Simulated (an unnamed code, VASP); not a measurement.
# InSe: VASP beside the unnamed code, part 2 of 2

Aim: how closely do two programs agree when they are given the same cell, functional and k mesh? Of the first pair: The structure shown is the start of the unnamed-code relaxation below; VASP solves that cell, so the two are compared at the walk's first step.

VASP 6.6.1 and the unnamed code.

So far: The starting structure; the unnamed code: relaxation, LDA; VASP: single point, LDA, start cell, pair 1.

### 3. VASP: single point, LDA, start cell, pair 1 (continued)

Level of this step: LDA; plane waves and PAW (In_d, Se) (VASP).

Numbers of over 12 decimals in the logs are rounded to 6 here.

Parts of OUTCAR (step 3):

```text
ion  position               nearest neighbor table
   1  0.001  0.001  0.001-   3 2.48   3 2.48   3 2.48   2 2.60
   2  0.888  0.888  0.888-   4 2.48   4 2.48   4 2.48   1 2.60
   3  0.386  0.386  0.386-   1 2.48   1 2.48   1 2.48
   4  0.170  0.170  0.170-   2 2.48   2 2.48   2 2.48

  LATTYP: Found a trigonal (rhomboedric) cell.
 ALAT       =     8.0018293769
 COS(alpha) =     0.8893774175

 Subroutine GETGRP returns: Found  6 space group operations
 (whereof  6 operations were pure point group operations)

The static configuration has the point symmetry C_3v.

 Found    189 irreducible k-points:

   k-points           NKPTS =    189   k-points in BZ     NKDIM =    189   number of bands    NBANDS=     25

   dimension x,y,z NGX =    54 NGY =   54 NGZ =   54
   dimension x,y,z NGXF=   108 NGYF=  108 NGZF=  108

   ENCUT  =  400.0 eV  29.40 Ry    5.42 a.u.  13.05 13.05 13.05*2*pi/ulx,y,z

   NELECT =      38.0000    total number of electrons

 k-points in reciprocal lattice and weights: Automatic mesh
   0.00000000  0.00000000  0.00000000       0.001
   0.08333333  0.00000000  0.00000000       0.003
   0.16666667  0.00000000  0.00000000       0.003
   0.25000000  0.00000000  0.00000000       0.003
   0.33333333  0.00000000  0.00000000       0.003
   0.41666667 -0.00000000  0.00000000       0.003
   0.50000000  0.00000000  0.00000000       0.002
   0.08333333  0.08333333  0.00000000       0.003
   0.16666667  0.08333333  0.00000000       0.007
[...]
-0.41666667  0.50000000  0.41666667       0.003
   0.50000000  0.50000000  0.50000000       0.001

 average (electrostatic) potential at core
       1 -94.6359       2 -94.6276       3 -58.3266       4 -58.3187

 E-fermi :   6.8792

 k-point     1 :       0.0000    0.0000    0.0000
  band No.  band energies     occupation
    ...
     15       4.2547      2.00000
     16       4.7754      2.00000
     17       4.7754      2.00000
     18       4.9860      2.00000
     19       4.9860      2.00000
     20       8.5473      0.00000
     21       8.7713      0.00000
     22      10.8051      0.00000
     23      10.8051      0.00000
     24      11.7872      0.00000
    ...

 k-point     2 :       0.0833    0.0000    0.0000
  band No.  band energies     occupation
    ...
     15       3.9768      2.00000
     16       4.5273      2.00000
     17       4.6395      2.00000
     18       4.8665      2.00000
     19       4.8886      2.00000
     20       8.8184      0.00000
     21       9.2218      0.00000
     22      10.3745      0.00000
     23      10.9102      0.00000
     24      11.4989      0.00000
    ...

 k-point     3 :       0.1667    0.0000    0.0000
  band No.  band energies     occupation
    ...
     15       3.0114      2.00000
     16       4.1951      2.00000
     17       4.3227      2.00000
     18       4.6170      2.00000
     19       4.9656      2.00000
     20       9.0565      0.00000
     21       9.1700      0.00000
     22      10.4955      0.00000
     23      10.8242      0.00000
     24      11.1563      0.00000
    ...

  Total        8.1733675      8.1733728      7.9193927      0.0000000      0.0000003      0.0000000
  in kB      138.6037268    138.6038160    134.2968299      0.0000000      0.0000058      0.0000000
  external PRESSURE =     137.1681242 kB  Pullay stress =       0.0000000 kB

  energy-cutoff  :      400.00
  volume of cell :       94.48
      direct lattice vectors                 reciprocal lattice vectors
     1.881898000  1.086515000  7.701118000     0.265689214  0.153395690  0.043283752
    -1.881898000  1.086515000  7.701118000    -0.265689214  0.153395690  0.043283752
     0.000000000 -2.173029000  7.701118000     0.000000000 -0.306791379  0.043283772

 POSITION                                       TOTAL-FORCE (eV/Angst)
 -----------------------------------------------------------------------------------
      0.00000     -0.00000      0.01223         0.000000     -0.000000     -0.693603
      0.00000     -0.00000     20.51812         0.000000      0.000000      0.673113
      0.00000      0.00000      8.91448         0.000000      0.000000      1.554724
      0.00000      0.00000      3.91642         0.000000     -0.000000     -1.534235
 -----------------------------------------------------------------------------------
    total drift:                                0.000000      0.000565     -0.000192

  FREE ENERGIE OF THE ION-ELECTRON SYSTEM (eV)
  ---------------------------------------------------
  free  energy   TOTEN  =       -16.0439079352 eV

  energy  without entropy=      -16.0439079352  energy(sigma->0) =      -16.04390794

 total charge
# of ion       s       p       d       tot
------------------------------------------
    1        0.889   0.878   9.914  11.681
    2        0.888   0.882   9.914  11.684
    3        1.477   2.431   0.040   3.948
    4        1.476   2.433   0.041   3.950
--------------------------------------------------
tot          4.730   6.623  19.909  31.262

[... 3 further parts left out ...]
```

The run ends at a pressure of 13.72 GPa, with forces up to 1.6 eV/Å.

### 4. Side by side

Known differences besides the potentials themselves: the two LDA forms differ slightly; the data sets hold 58 valence electrons in the unnamed code (on its default PAW (the set named soft_2) files) and 38 in VASP; the cutoff is 420 eV in the unnamed code and 400 eV in VASP; VASP's log shows a relativistic correction to its local exchange, the unnamed code's none. Total energies have different zeros and are not compared.

Forces (eV/Å; atoms numbered as in POSCAR):

| atom | unnamed code x, y, z | VASP x, y, z |
| --- | --- | --- |
| In1 | 0.000, 0.000, -0.676 | 0.000, 0.000, -0.694 |
| In2 | 0.000, 0.000, 0.655 | 0.000, 0.000, 0.673 |
| Se3 | 0.000, 0.000, 1.513 | 0.000, 0.000, 1.555 |
| Se4 | 0.000, 0.000, -1.493 | 0.000, 0.000, -1.534 |

The forces differ by 18 meV/Å r.m.s., which is 2.7 % of the r.m.s. force of 0.690 eV/Å (both taken over all components).

### 5. The unnamed code: relaxation, LDA

This run makes the geometry at which the two programs are then compared.

The structure compared here is the end of the unnamed-code relaxation.

This is the run of step 2 again, met here at its other cell.

### 6. VASP: single point, LDA, cell relaxed in part, pair 2

The same cell, functional (in two slightly different forms), mesh and smearing now go to VASP, with its own data sets.

INCAR reads:

```
SYSTEM = InSe
PREC = Accurate
ENCUT = 500
EDIFF = 1E-06
NELM = 120
ISMEAR = 0
SIGMA = 0.02
LREAL = .FALSE.
ALGO = Normal
GGA = CA
NBANDS = 25
LORBIT = 11
LWAVE = .FALSE.
LCHARG = .FALSE.
ISIF = 2
LASPH = .TRUE.
GGA_COMPAT = .FALSE.
EFERMI = MIDGAP
KPAR = 2
```

POSCAR reads:

```
InSe
1.0
    1.8892346808      1.0907503025      7.6414230109
   -1.8892346808      1.0907503025      7.6414230109
    0.0000000000     -2.1815001520      7.6414230756
In Se
2 2
Direct
    0.0017154105      0.0017154105      0.0017154105
    0.8866850527      0.8866850527      0.8866850527
    0.3930960939      0.3930960939      0.3930960939
    0.1625034428      0.1625034428      0.1625034428
```

KPOINTS reads:

```
Automatic mesh
0
Gamma
12 12 12
0 0 0
```

Potentials, in the order of the species: In_d and Se (LDA family, release 64).

Launch:

```bash
$ mpirun -np 2 vasp_std
```

The program printed:

```text
[... set-up lines as in an earlier step ...]
 entering main loop
       N       E                     dE             d eps       ncg     rms          rms(c)
DAV:   1     0.334591226839E+03    0.33459E+03   -0.17383E+04  9458   0.175E+03
DAV:   2     0.210908851163E+02   -0.31350E+03   -0.30684E+03  9648   0.415E+02
DAV:   3    -0.152902141703E+02   -0.36381E+02   -0.35459E+02 12244   0.152E+02
DAV:   4    -0.167181561256E+02   -0.14279E+01   -0.14253E+01 10988   0.311E+01
[...]
DAV:  11    -0.162839427475E+02   -0.91919E-05   -0.81162E-05 11180   0.752E-02    0.209E-02
DAV:  12    -0.162839384054E+02    0.43421E-05   -0.11886E-05 12076   0.305E-02    0.161E-02
DAV:  13    -0.162839385950E+02   -0.18962E-06   -0.25178E-06  8544   0.106E-02
   1 F= -.16283939E+02 E0= -.16283939E+02  d E =-.106453-114
```

OUTCAR, selected parts (step 6):

```text
  Total        5.2914890      5.2914890      5.3290695      0.0000000      0.0000000      0.0000000
  in kB       89.7329183     89.7329182     90.3702088      0.0000000      0.0000000      0.0000000
  external PRESSURE =      89.9453484 kB  Pullay stress =       0.0000000 kB

 POSITION                                       TOTAL-FORCE (eV/Angst)
 -----------------------------------------------------------------------------------
      0.00000      0.00000      0.03932         0.000000     -0.000000     -0.017010
      0.00000      0.00000     20.32661         0.000000      0.000000      0.015618
      0.00000      0.00000      9.01144         0.000000      0.000000      0.031759
      0.00000      0.00000      3.72527         0.000000     -0.000000     -0.030367
 -----------------------------------------------------------------------------------
    total drift:                                0.000000     -0.000000      0.000010

  FREE ENERGIE OF THE ION-ELECTRON SYSTEM (eV)
  ---------------------------------------------------
  free  energy   TOTEN  =       -16.2839385950 eV

  energy  without entropy=      -16.2839385950  energy(sigma->0) =      -16.28393859

[... 1 part as in an earlier step ...]

[... 2 further parts left out ...]
[key lines of the parts left out:]
E-fermi :   6.6702
```

The run ends at a pressure of 8.99 GPa, with forces up to 0.032 eV/Å.

### 7. Side by side

What differs besides the data sets and the points named for the pairs above, as far as they apply: the data sets hold 58 valence electrons in the unnamed code (on its default PAW (the set named soft_2) files) and 38 in VASP; the cutoff is 420 eV in the unnamed code and 500 eV in VASP; the unnamed code's pressure holds a Pulay correction, VASP's none. Total energies have different zeros and are not compared.

Compared:

| quantity | unnamed code | VASP | difference |
| --- | --- | --- | --- |
| pressure (GPa) | 8.73 | 8.99 | -0.26 |
| gap on the k mesh (eV) | 0.654 | 0.639 | +0.015 |

The largest component of a force difference here is 31 meV/Å. A gap on the mesh is an upper bound, since the band edges may lie between its points.

### 8. Summary of results

```yaml
r_m_s_force_difference_single_point_lda_start_cell_pair_1: 2.7 % of the r.m.s. force
r_m_s_force_difference_single_point_lda_cell_relaxed_in_part_pair_2: 14 meV/Å
```

What this shows: The r.m.s. force difference is 14 meV/Å (single point, LDA, cell relaxed in part, pair 2), beyond the 12 meV/Å picked in this series as the mark of a large difference. The data sets hold unlike numbers of valence electrons (58 in the unnamed code and 38 in VASP), so part of the differences may come from the potentials. What causes the difference of the single point, LDA, cell relaxed in part, pair 2 pair stays open here. Such differences can come from data sets, numerical settings and the points named under the comparisons, not from the functional's error against experiment.

[Lines on the potential files, build, host, timing and source positions are cut from VASP's logs without a mark.]

[Logs are printed without paths, hosts, clocks, repeated set-up lines and the standing remarks that a program may print on its own settings, such as how far it seeks lower states.]

[Hosts, paths, dates, database ids (printed as entryN), source tags and the programs' standing remarks are cut or masked in the printed files.]

[VASP runs that did not converge can be left out without a line of their own.]
